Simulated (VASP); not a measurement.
A run of VASP 6.6.1 is set up as follows.

INCAR

```
SYSTEM = TiRh
ALGO = Normal ; EDIFF = 1E-6
EDIFFG = -0.005 ; ENCUT = 600
GGA = PS ; IBRION = 2
ISIF = 3 ; ISMEAR = -1
LASPH = .True. ; LCHARG = .False.
LREAL = .False. ; LWAVE = .False.
NELM = 100 ; NSW = 40
PREC = Accurate ; SIGMA = 0.05
```

File KPOINTS:

```
k-points
0
Gamma
  8 8 8
  0 0 0
```

File POSCAR:

```
TiRh
1.0
    2.9880000000      0.0000000000      0.0000000000
    0.0000000000      2.9880000000      0.0000000000
    0.0000000000      0.0000000000      3.3500000000
Rh Ti
1 1
Direct
    0.0000000000      0.0000000000      0.0000000000
    0.5000000000      0.5000000000      0.5000000000
```

Potentials or basis: VASP PAW PBE potentials, release 64 (Rh_pv, Ti_sv).

The run is started by

```bash
$ cat potpaw_PBE.64/Rh_pv/POTCAR potpaw_PBE.64/Ti_sv/POTCAR > POTCAR
$ mpirun -np 1 vasp_std > vasp.out
```

(1) Estimate the space group after relaxing (to 0.05 Å).

(2) Predict the relaxed cell.

(3) Estimate the relaxed volume.

## Answers

(1) P4/mmm (No. 123).

(2) a = 2.908 Å, b = 2.908 Å, c = 3.413 Å, α = 90.00°, β = 90.00°, γ = 90.00°.

(3) 14.43 Å³/atom.

Caveat: the PAW data sets were made with another functional, which shifts forces and pressure a little.

Run time: the PBEsol cell relaxation behind this (2 atoms in its input) took 2.4 min on one MPI rank of AMD EPYC 9R45 (Zen 5). The host was shared with other jobs, which can slow a run.
